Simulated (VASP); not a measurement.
# Cr2O3 (Eskolaite) with AM05 + U: from relaxation to properties, part 2 of 10

What structure and properties does AM05 + U give Cr2O3 (Eskolaite), and how near are they to the measured ones? The start is a cell from a database of measured crystal structures.

VASP 6.6.1; AM05, DFT+U (Cr d 5 eV), spin-polarised from a ferromagnetic start; plane waves and PAW (Cr_pv, O).

So far. Step 2 (First try): The fault in the input: mixing far too strong (IMIX = 1, AMIX = 1.5 and BMIX = 0.0001). Lower AMIX to 0.4 or under and return to the default mixer.

### 3. Full relaxation (AM05 + U) (continued)

From OUTCAR (step 3):

```text
ion  position               nearest neighbor table
   1  0.347  0.347  0.347-  10 1.96   8 1.96   9 1.96   5 2.01   7 2.01   6 2.01   2 2.65   3 2.89
                             3 2.89   3 2.89
   2  0.153  0.153  0.153-   9 1.96   8 1.96  10 1.96   5 2.01   7 2.01   6 2.01   1 2.65   4 2.89
                             4 2.89   4 2.89
   3  0.653  0.653  0.653-   7 1.96   5 1.96   6 1.96   8 2.01   9 2.01  10 2.01   4 2.65   1 2.89
                             1 2.89   1 2.89
   4  0.847  0.847  0.847-   6 1.96   5 1.96   7 1.96   8 2.01   9 2.01  10 2.01   3 2.65   2 2.89
                             2 2.89   2 2.89
   5  0.556  0.944  0.250-   3 1.96   4 1.96   1 2.01   2 2.01
   6  0.250  0.556  0.944-   4 1.96   3 1.96   1 2.01   2 2.01
   7  0.944  0.250  0.556-   3 1.96   4 1.96   1 2.01   2 2.01
   8  0.444  0.056  0.750-   1 1.96   2 1.96   3 2.01   4 2.01
   9  0.750  0.444  0.056-   2 1.96   1 1.96   3 2.01   4 2.01
  10  0.056  0.750  0.444-   1 1.96   2 1.96   3 2.01   4 2.01

  LATTYP: Found a trigonal (rhomboedric) cell.
 ALAT       =     5.3589609927
 COS(alpha) =     0.5721942176

 Subroutine GETGRP returns: Found 12 space group operations
 (whereof  6 operations were pure point group operations)

The static configuration has the point symmetry S_6 .
 The point group associated with its full space group is D_3d.

 Found     44 irreducible k-points:

   k-points           NKPTS =     44   k-points in BZ     NKDIM =     44   number of bands    NBANDS=     64

   dimension x,y,z NGX =    40 NGY =   40 NGZ =   40
   dimension x,y,z NGXF=    80 NGYF=   80 NGZF=   80

   ENCUT  =  520.0 eV  38.22 Ry    6.18 a.u.   9.96  9.96  9.96*2*pi/ulx,y,z

   NELECT =      84.0000    total number of electrons

 k-points in reciprocal lattice and weights: Automatic mesh
   0.00000000  0.00000000  0.00000000       0.003
   0.14285714 -0.00000000  0.00000000       0.017
   0.28571429  0.00000000  0.00000000       0.017
   0.42857143  0.00000000  0.00000000       0.017
   0.14285714  0.14285714  0.00000000       0.017
   0.28571429  0.14285714 -0.00000000       0.035
   0.42857143  0.14285714  0.00000000       0.035
  -0.42857143  0.14285714  0.00000000       0.035
  -0.28571429  0.14285714 -0.00000000       0.035
[...]
0.42857143  0.42857143  0.42857143       0.006
  -0.42857143  0.42857143  0.42857143       0.017

atom =   1  type =  1  l = 2

 onsite density matrix

spin component  1

  0.7403 -0.2896  0.0000  0.0667 -0.0000
 -0.2896  0.5305  0.0000 -0.0000  0.0667
  0.0000  0.0000  0.9584  0.0000  0.0000
  0.0667 -0.0000  0.0000  0.5305  0.2896
 -0.0000  0.0667  0.0000  0.2896  0.7403

spin component  2

  0.0920  0.0672 -0.0000 -0.0125  0.0000
  0.0672  0.1335 -0.0000 -0.0000 -0.0125
 -0.0000 -0.0000  0.0492 -0.0000  0.0000
 -0.0125 -0.0000 -0.0000  0.1335 -0.0672
  0.0000 -0.0125  0.0000 -0.0672  0.0920

 occupancies and eigenvectors

  o =  0.0413  v =  0.0000  0.0000  0.0000  0.0000  0.0000 -0.1461 -0.0007  0.0000 -0.5956 -0.7899      0.0000  0.0000  0.0000  0.0000  0.0000  0.0000  0.0000  0.0000  0.0000  0.0000
  o =  0.0413  v =  0.0000  0.0000  0.0000  0.0000  0.0000 -0.7899  0.5956 -0.0000 -0.0007  0.1461      0.0000  0.0000  0.0000  0.0000  0.0000  0.0000  0.0000  0.0000  0.0000  0.0000
  o =  0.0492  v =  0.0000  0.0000  0.0000  0.0000  0.0000 -0.0000 -0.0000 -1.0000 -0.0000 -0.0000      0.0000  0.0000  0.0000  0.0000  0.0000  0.0000  0.0000  0.0000  0.0000  0.0000
  o =  0.1841  v =  0.0000  0.0000  0.0000  0.0000  0.0000  0.1088 -0.0003  0.0000 -0.8033  0.5856      0.0000  0.0000  0.0000  0.0000  0.0000  0.0000  0.0000  0.0000  0.0000  0.0000
  o =  0.1841  v =  0.0000  0.0000  0.0000  0.0000  0.0000 -0.5856 -0.8033  0.0000  0.0003  0.1088      0.0000  0.0000  0.0000  0.0000  0.0000  0.0000  0.0000  0.0000  0.0000  0.0000
  o =  0.3203  v =  0.1297  0.0001 -0.0000 -0.8164  0.5627  0.0000  0.0000  0.0000  0.0000  0.0000      0.0000  0.0000  0.0000  0.0000  0.0000  0.0000  0.0000  0.0000  0.0000  0.0000
  o =  0.3203  v = -0.5627 -0.8164 -0.0000 -0.0001  0.1297  0.0000  0.0000  0.0000  0.0000  0.0000      0.0000  0.0000  0.0000  0.0000  0.0000  0.0000  0.0000  0.0000  0.0000  0.0000
  o =  0.9505  v =  0.1833 -0.0000 -0.0000  0.5775  0.7955  0.0000  0.0000  0.0000  0.0000  0.0000      0.0000  0.0000  0.0000  0.0000  0.0000  0.0000  0.0000  0.0000  0.0000  0.0000
  o =  0.9505  v =  0.7955 -0.5775  0.0000 -0.0000 -0.1833  0.0000  0.0000  0.0000  0.0000  0.0000      0.0000  0.0000  0.0000  0.0000  0.0000  0.0000  0.0000  0.0000  0.0000  0.0000
  o =  0.9584  v =  0.0000 -0.0000 -1.0000 -0.0000 -0.0000  0.0000  0.0000  0.0000  0.0000  0.0000      0.0000  0.0000  0.0000  0.0000  0.0000  0.0000  0.0000  0.0000  0.0000  0.0000

atom =   2  type =  1  l = 2

 onsite density matrix

spin component  1

  0.7403  0.2896 -0.0000  0.0667  0.0000
  0.2896  0.5305  0.0000  0.0000  0.0667
 -0.0000  0.0000  0.9584 -0.0000  0.0000
  0.0667  0.0000 -0.0000  0.5305 -0.2896
  0.0000  0.0667  0.0000 -0.2896  0.7403

spin component  2

  0.0920 -0.0672 -0.0000 -0.0125 -0.0000
 -0.0672  0.1335 -0.0000  0.0000 -0.0125
 -0.0000 -0.0000  0.0492  0.0000  0.0000
 -0.0125  0.0000  0.0000  0.1335  0.0672
 -0.0000 -0.0125  0.0000  0.0672  0.0920

 occupancies and eigenvectors

  o =  0.0413  v =  0.0000  0.0000  0.0000  0.0000  0.0000 -0.1458  0.0009 -0.0000 -0.5956  0.7899      0.0000  0.0000  0.0000  0.0000  0.0000  0.0000  0.0000  0.0000  0.0000  0.0000
  o =  0.0413  v =  0.0000  0.0000  0.0000  0.0000  0.0000 -0.7899 -0.5956  0.0000 -0.0009 -0.1458      0.0000  0.0000  0.0000  0.0000  0.0000  0.0000  0.0000  0.0000  0.0000  0.0000
  o =  0.0492  v =  0.0000  0.0000  0.0000  0.0000  0.0000  0.0000 -0.0000 -1.0000  0.0000 -0.0000      0.0000  0.0000  0.0000  0.0000  0.0000  0.0000  0.0000  0.0000  0.0000  0.0000
  o =  0.1841  v =  0.0000  0.0000  0.0000  0.0000  0.0000  0.1089  0.0002 -0.0000 -0.8033 -0.5856      0.0000  0.0000  0.0000  0.0000  0.0000  0.0000  0.0000  0.0000  0.0000  0.0000
  o =  0.1841  v =  0.0000  0.0000  0.0000  0.0000  0.0000 -0.5856  0.8033 -0.0000  0.0002 -0.1089      0.0000  0.0000  0.0000  0.0000  0.0000  0.0000  0.0000  0.0000  0.0000  0.0000
  o =  0.3203  v =  0.1297 -0.0001  0.0000 -0.8164 -0.5627  0.0000  0.0000  0.0000  0.0000  0.0000      0.0000  0.0000  0.0000  0.0000  0.0000  0.0000  0.0000  0.0000  0.0000  0.0000
  o =  0.3203  v = -0.5627  0.8164  0.0000 -0.0001 -0.1297  0.0000  0.0000  0.0000  0.0000  0.0000      0.0000  0.0000  0.0000  0.0000  0.0000  0.0000  0.0000  0.0000  0.0000  0.0000
[...]
o =  0.0413  v =  0.0000  0.0000  0.0000  0.0000  0.0000 -0.7896 -0.5956  0.0000  0.0004 -0.1475      0.0000  0.0000  0.0000  0.0000  0.0000  0.0000  0.0000  0.0000  0.0000  0.0000
  o =  0.0492  v =  0.0000  0.0000  0.0000  0.0000  0.0000  0.0000 -0.0000 -1.0000  0.0000 -0.0000      0.0000  0.0000  0.0000  0.0000  0.0000  0.0000  0.0000  0.0000  0.0000  0.0000
  o =  0.1841  v =  0.0000  0.0000  0.0000  0.0000  0.0000  0.1090  0.0000 -0.0000 -0.8033 -0.5856      0.0000  0.0000  0.0000  0.0000  0.0000  0.0000  0.0000  0.0000  0.0000  0.0000
  o =  0.1841  v =  0.0000  0.0000  0.0000  0.0000  0.0000 -0.5856  0.8033 -0.0000  0.0000 -0.1090      0.0000  0.0000  0.0000  0.0000  0.0000  0.0000  0.0000  0.0000  0.0000  0.0000
  o =  0.3203  v =  0.1297 -0.0001  0.0000 -0.8164 -0.5628  0.0000  0.0000  0.0000  0.0000  0.0000      0.0000  0.0000  0.0000  0.0000  0.0000  0.0000  0.0000  0.0000  0.0000  0.0000
  o =  0.3203  v = -0.5628  0.8164  0.0000 -0.0001 -0.1297  0.0000  0.0000  0.0000  0.0000  0.0000      0.0000  0.0000  0.0000  0.0000  0.0000  0.0000  0.0000  0.0000  0.0000  0.0000
  o =  0.9505  v =  0.1833  0.0000  0.0000  0.5775 -0.7955  0.0000  0.0000  0.0000  0.0000  0.0000      0.0000  0.0000  0.0000  0.0000  0.0000  0.0000  0.0000  0.0000  0.0000  0.0000
  o =  0.9505  v =  0.7955  0.5775 -0.0000 -0.0000  0.1833  0.0000  0.0000  0.0000  0.0000  0.0000      0.0000  0.0000  0.0000  0.0000  0.0000  0.0000  0.0000  0.0000  0.0000  0.0000
  o =  0.9584  v = -0.0000 -0.0000 -1.0000  0.0000 -0.0000  0.0000  0.0000  0.0000  0.0000  0.0000      0.0000  0.0000  0.0000  0.0000  0.0000  0.0000  0.0000  0.0000  0.0000  0.0000

 average (electrostatic) potential at core
       1 -70.1204       2 -70.1204       3 -70.1204       4 -70.1204       5 -68.6209
       6 -68.6209       7 -68.6209       8 -68.6209       9 -68.6209      10 -68.6209

 E-fermi :   5.5538

 spin component 1
 k-point     1 :       0.0000    0.0000    0.0000
  band No.  band energies     occupation
    ...
     44       4.3333      1.00000
     45       4.8109      1.00000
     46       5.0310      1.00000
     47       5.0310      1.00000
     48       5.1298      1.00000
     49       8.1740      0.00000
     50       8.1740      0.00000
     51       8.2531      0.00000
     52       8.2531      0.00000
     53       9.6592      0.00000
    ...

 k-point     2 :       0.1429   -0.0000    0.0000
  band No.  band energies     occupation
    ...
     44       4.4120      1.00000
     45       4.7479      1.00000
     46       4.8983      1.00000
     47       5.0212      1.00000
     48       5.1169      1.00000
     49       8.2079      0.00000
     50       8.2113      0.00000
     51       8.2973      0.00000
     52       8.3932      0.00000
     53       9.5827      0.00000
    ...

 k-point     3 :       0.2857    0.0000    0.0000
  band No.  band energies     occupation
    ...
     44       4.4820      1.00000
     45       4.5767      1.00000
     46       4.5962      1.00000
     47       4.9782      1.00000
     48       5.1174      1.00000
     49       8.3011      0.00000
     50       8.3640      0.00000
     51       8.4773      0.00000
     52       8.7215      0.00000
     53       9.3426      0.00000
    ...

 k-point     4 :       0.4286    0.0000    0.0000
  band No.  band energies     occupation
    ...
     44       4.3656      1.00000
     45       4.4588      1.00000
     46       4.5325      1.00000
     47       4.9473      1.00000
     48       5.0510      1.00000
     49       8.5096      0.00000
     50       8.6116      0.00000
     51       8.7816      0.00000
     52       8.9171      0.00000
     53       9.0485      0.00000
    ...

 k-point     5 :       0.1429    0.1429    0.0000
  band No.  band energies     occupation
    ...
     44       4.4990      1.00000
     45       4.7292      1.00000
     46       4.9100      1.00000
     47       4.9863      1.00000
     48       5.1057      1.00000
     49       8.1125      0.00000
     50       8.2616      0.00000
     51       8.3282      0.00000
     52       8.4265      0.00000
     53       9.4844      0.00000
    ...

 k-point     6 :       0.2857    0.1429   -0.0000
  band No.  band energies     occupation
    ...
     44       4.5459      1.00000
     45       4.6347      1.00000
     46       4.6993      1.00000
     47       4.9317      1.00000
     48       5.1490      1.00000
     49       8.1071      0.00000
     50       8.3438      0.00000
     51       8.5205      0.00000
     52       8.6322      0.00000
     53       9.2048      0.00000
    ...

  Total        0.0148511      0.0148511     -0.0150653      0.0000000      0.0000000     -0.0000000
  in kB        0.2364400      0.2364400     -0.2398504      0.0000000      0.0000000     -0.0000000
  external PRESSURE =       0.0776766 kB  Pullay stress =       0.0000000 kB

  energy-cutoff  :      520.00
  volume of cell :      100.63
      direct lattice vectors                 reciprocal lattice vectors
     2.525640386  1.458179157  4.554215545     0.197969593  0.114297798  0.073192261
    -2.525640386  1.458179157  4.554215545    -0.197969593  0.114297798  0.073192261
    -0.000000000 -2.916358314  4.554215545     0.000000000 -0.228595596  0.073192261

 POSITION                                       TOTAL-FORCE (eV/Angst)
 -----------------------------------------------------------------------------------
     -0.00000      0.00000      4.77648        -0.000000      0.000000     -0.007479
     -0.00000      0.00000      2.05484        -0.000000      0.000000      0.007479
     -0.00000      0.00000      8.88617        -0.000000      0.000000      0.007479
     -0.00000      0.00000     11.60780        -0.000000      0.000000     -0.007479
     -1.00715      1.45818      7.96988         0.002280      0.000000      0.000000
     -0.75925     -1.60130      7.96988        -0.001140      0.001975      0.000000
      1.76639      0.14313      7.96988        -0.001140     -0.001975      0.000000
      1.00715     -1.45818      5.69277        -0.002280      0.000000      0.000000
      0.75925      1.60130      5.69277         0.001140     -0.001975      0.000000
     -1.76639     -0.14313      5.69277         0.001140      0.001975      0.000000
 -----------------------------------------------------------------------------------
    total drift:                                0.000000     -0.000000      0.000000

  FREE ENERGIE OF THE ION-ELECTRON SYSTEM (eV)
  ---------------------------------------------------
  free  energy   TOTEN  =       -77.8261721000 eV

  energy  without entropy=      -77.8261721000  energy(sigma->0) =      -77.82617210

 reached required accuracy - stopping structural energy minimisation

 total charge
# of ion       s       p       d       tot
------------------------------------------
    1        0.292   6.344   3.971  10.606
    2        0.292   6.344   3.971  10.606
    3        0.292   6.344   3.971  10.606
    4        0.292   6.344   3.971  10.606
    5        1.552   3.500   0.000   5.052
    6        1.552   3.500   0.000   5.052
    7        1.552   3.500   0.000   5.052
    8        1.552   3.500   0.000   5.052
    9        1.552   3.500   0.000   5.052
   10        1.552   3.500   0.000   5.052
--------------------------------------------------
tot         10.480  46.376  15.882  72.739

 magnetization (x)
# of ion       s       p       d       tot
------------------------------------------
    1        0.017   0.032   2.993   3.042
    2        0.017   0.032   2.993   3.042
    3        0.017   0.032   2.993   3.042
    4        0.017   0.032   2.993   3.042
    5       -0.007  -0.090   0.000  -0.098
    6       -0.007  -0.090   0.000  -0.098
    7       -0.007  -0.090   0.000  -0.098
    8       -0.007  -0.090   0.000  -0.098
    9       -0.007  -0.090   0.000  -0.098
   10       -0.007  -0.090   0.000  -0.098
--------------------------------------------------
tot          0.026  -0.415  11.972  11.583

[... 6 further parts left out ...]
```

CONTCAR:

```
Cr2O3
   1.00000000000000
     2.5256403864653691    1.4581791570162583    4.5542155452298596
    -2.5256403864653691    1.4581791570162583    4.5542155452298596
    -0.0000000000000000   -2.9163583140325167    4.5542155452298596
  Cr              O
     4     6
Direct
     0.3496014528144874    0.3496014528144874    0.3496014528144874
     0.1503985471855127    0.1503985471855127    0.1503985471855127
     0.6503985471855127    0.6503985471855127    0.6503985471855127
     0.8496014528144873    0.8496014528144873    0.8496014528144873
     0.5506155539798776    0.9493844460201224    0.2500000000000000
     0.2499999999999998    0.5506155539798775    0.9493844460201228
     0.9493844460201225    0.2500000000000003    0.5506155539798772
     0.4493844460201223    0.0506155539798776    0.7500000000000000
     0.7500000000000002    0.4493844460201226    0.0506155539798772
     0.0506155539798774    0.7499999999999998    0.4493844460201227
```

The magnetic state follows from one typed start and may not be the lowest. Experiment finds antiferromagnetic order in this phase (below 307 K, arxiv:2307.11956), so this ferromagnetic run describes another state. The gap is read on the k-mesh alone, so it is an upper bound where the band edges lie off the mesh. The PAW data sets were made with PBE, which is usual practice but a small mismatch for other functionals. The run keeps the 12 symmetry operations of its start, so it cannot find a distortion of lower symmetry.

Relaxation path:

```
step  energy less that of the first step (eV)  largest force (eV/Å)  pressure (GPa)  volume (Å³)
   1                                   0.0000                0.4896           10.21        96.41
   2                                  -0.0190                0.3233           -9.08       105.24
   3                                  -0.1495                0.2792           -0.59       100.84
   4                                  -0.1495                0.2780           -0.39       100.75
   5                                  -0.1675                0.0940           -0.15       100.73
   6                                  -0.1716                0.0801            0.05       100.71
   7                                  -0.1739                0.0146           -0.17       100.76
   8                                  -0.1741                0.0291           -0.27       100.77
   9                                  -0.1742                0.0119            0.30       100.51
  10                                  -0.1744                0.0075            0.01       100.63
```

```
conventional cell, symmetrised  before   after  change
                         a (Å)   4.957   5.051  +1.9 %
                         b (Å)   4.957   5.051  +1.9 %
                         c (Å)  13.592  13.663  +0.5 %
              volume (Å³/atom)    9.64   10.06  +4.4 %
```

The atoms that moved most (Å, as changes of fractional coordinates times the final cell):

```
atom      dx      dy      dz  length
 Cr2   0.000   0.000  -0.029   0.029
 Cr1   0.000   0.000   0.029   0.029
 Cr4   0.000   0.000   0.029   0.029
 Cr3   0.000   0.000  -0.029   0.029
  O5  -0.026   0.000   0.000   0.026
  O8   0.026   0.000   0.000   0.026
  O6   0.013  -0.023   0.000   0.026
  O7   0.013   0.023   0.000   0.026
```

The relaxed structure:

```cif
data_structure
_symmetry_space_group_name_H-M 'P 1'
_symmetry_Int_Tables_number 1
_cell_length_a 5.4080
_cell_length_b 5.4080
_cell_length_c 5.4080
_cell_angle_alpha 55.682
_cell_angle_beta 55.682
_cell_angle_gamma 55.682
_cell_volume 100.63
loop_
_atom_site_label
_atom_site_type_symbol
_atom_site_fract_x
_atom_site_fract_y
_atom_site_fract_z
_atom_site_occupancy
Cr1 Cr 0.34960 0.34960 0.34960 1
Cr2 Cr 0.15040 0.15040 0.15040 1
Cr3 Cr 0.65040 0.65040 0.65040 1
Cr4 Cr 0.84960 0.84960 0.84960 1
O5 O 0.55062 0.94938 0.25000 1
O6 O 0.25000 0.55062 0.94938 1
O7 O 0.94938 0.25000 0.55062 1
O8 O 0.44938 0.05062 0.75000 1
O9 O 0.75000 0.44938 0.05062 1
O10 O 0.05062 0.75000 0.44938 1
```

Numbers from this step:

```yaml
electrons: 84
bands: 64
irreducible_k_points: 44
symmetry_operations: 12
free_energy_toten: -77.8262 eV
fermi_energy: 5.554 eV
pressure: 0.007768 GPa
moment_of_the_cell_from_the_last_line_of_the_log: 12 μB
metallic: no
valence_top_at_k: 0.4286, 0.1429, 0.1429
conduction_bottom_at_k: 0.4286, 0.4286, 0
least_direct_gap_at_k: 0.4286, 0.2857, 0
scf_cycles_over_all_ionic_steps: 89
gap_on_the_k_mesh: 2.770 eV
least_direct_gap_on_the_k_mesh: 2.857 eV
```

Spin moment in the PAW sphere by atom:

```
atom  spin moment in the PAW sphere (μB)
 Cr1                                3.04
 Cr2                                3.04
 Cr3                                3.04
 Cr4                                3.04
  O5                               -0.10
  O6                               -0.10
  O7                               -0.10
  O8                               -0.10
  O9                               -0.10
 O10                               -0.10
```

It ends with a largest force of 0.007 eV/Å and a pressure of 0.01 GPa. The volume lies +4.4 % from that of the database's start.

Wall times in the study that this comes from, which may hold more runs than are used here (VASP, AM05+U, spin-polarised, Cr2O3, 10 atoms, cutoff 520 eV), all on 8 MPI ranks of Intel Xeon Platinum 8375C at 2.90GHz (Ice Lake), shared host:

| run | k-mesh | runs | wall time |
| --- | --- | --- | --- |
| cell relaxation | 7×7×7 | 2 | 87 s to 8.3 min each |
| SCF | 7×7×7 | 1 | 80 s |
| SCF and bands | 7×7×7 | 1 | 3.6 min |
| SCF and DOS | 10×10×10 | 1 | 4.4 min |
| finite displacements | 7×7×7 | 1 | 29 min |
| SCF and field gradients | 7×7×7 | 1 | 79 s |

(Part 2 of 10 ends here.)

[Lines on the potential files, build, host, timing and source positions are cut from VASP's logs without a mark.]

[Logs are printed without paths, hosts, clocks, repeated set-up lines and the standing remarks that a program may print on its own settings, such as how far it seeks lower states.]

[Hosts, paths, dates, database ids (printed as entryN), source tags and the programs' standing remarks are cut or masked in the printed files.]

[A measured line is paired with the nearest computed mode of its activity, which favours agreement.]

[In band tables of VASP the shares of atoms and orbitals are scaled to a sum of 1 inside the atoms' spheres.]
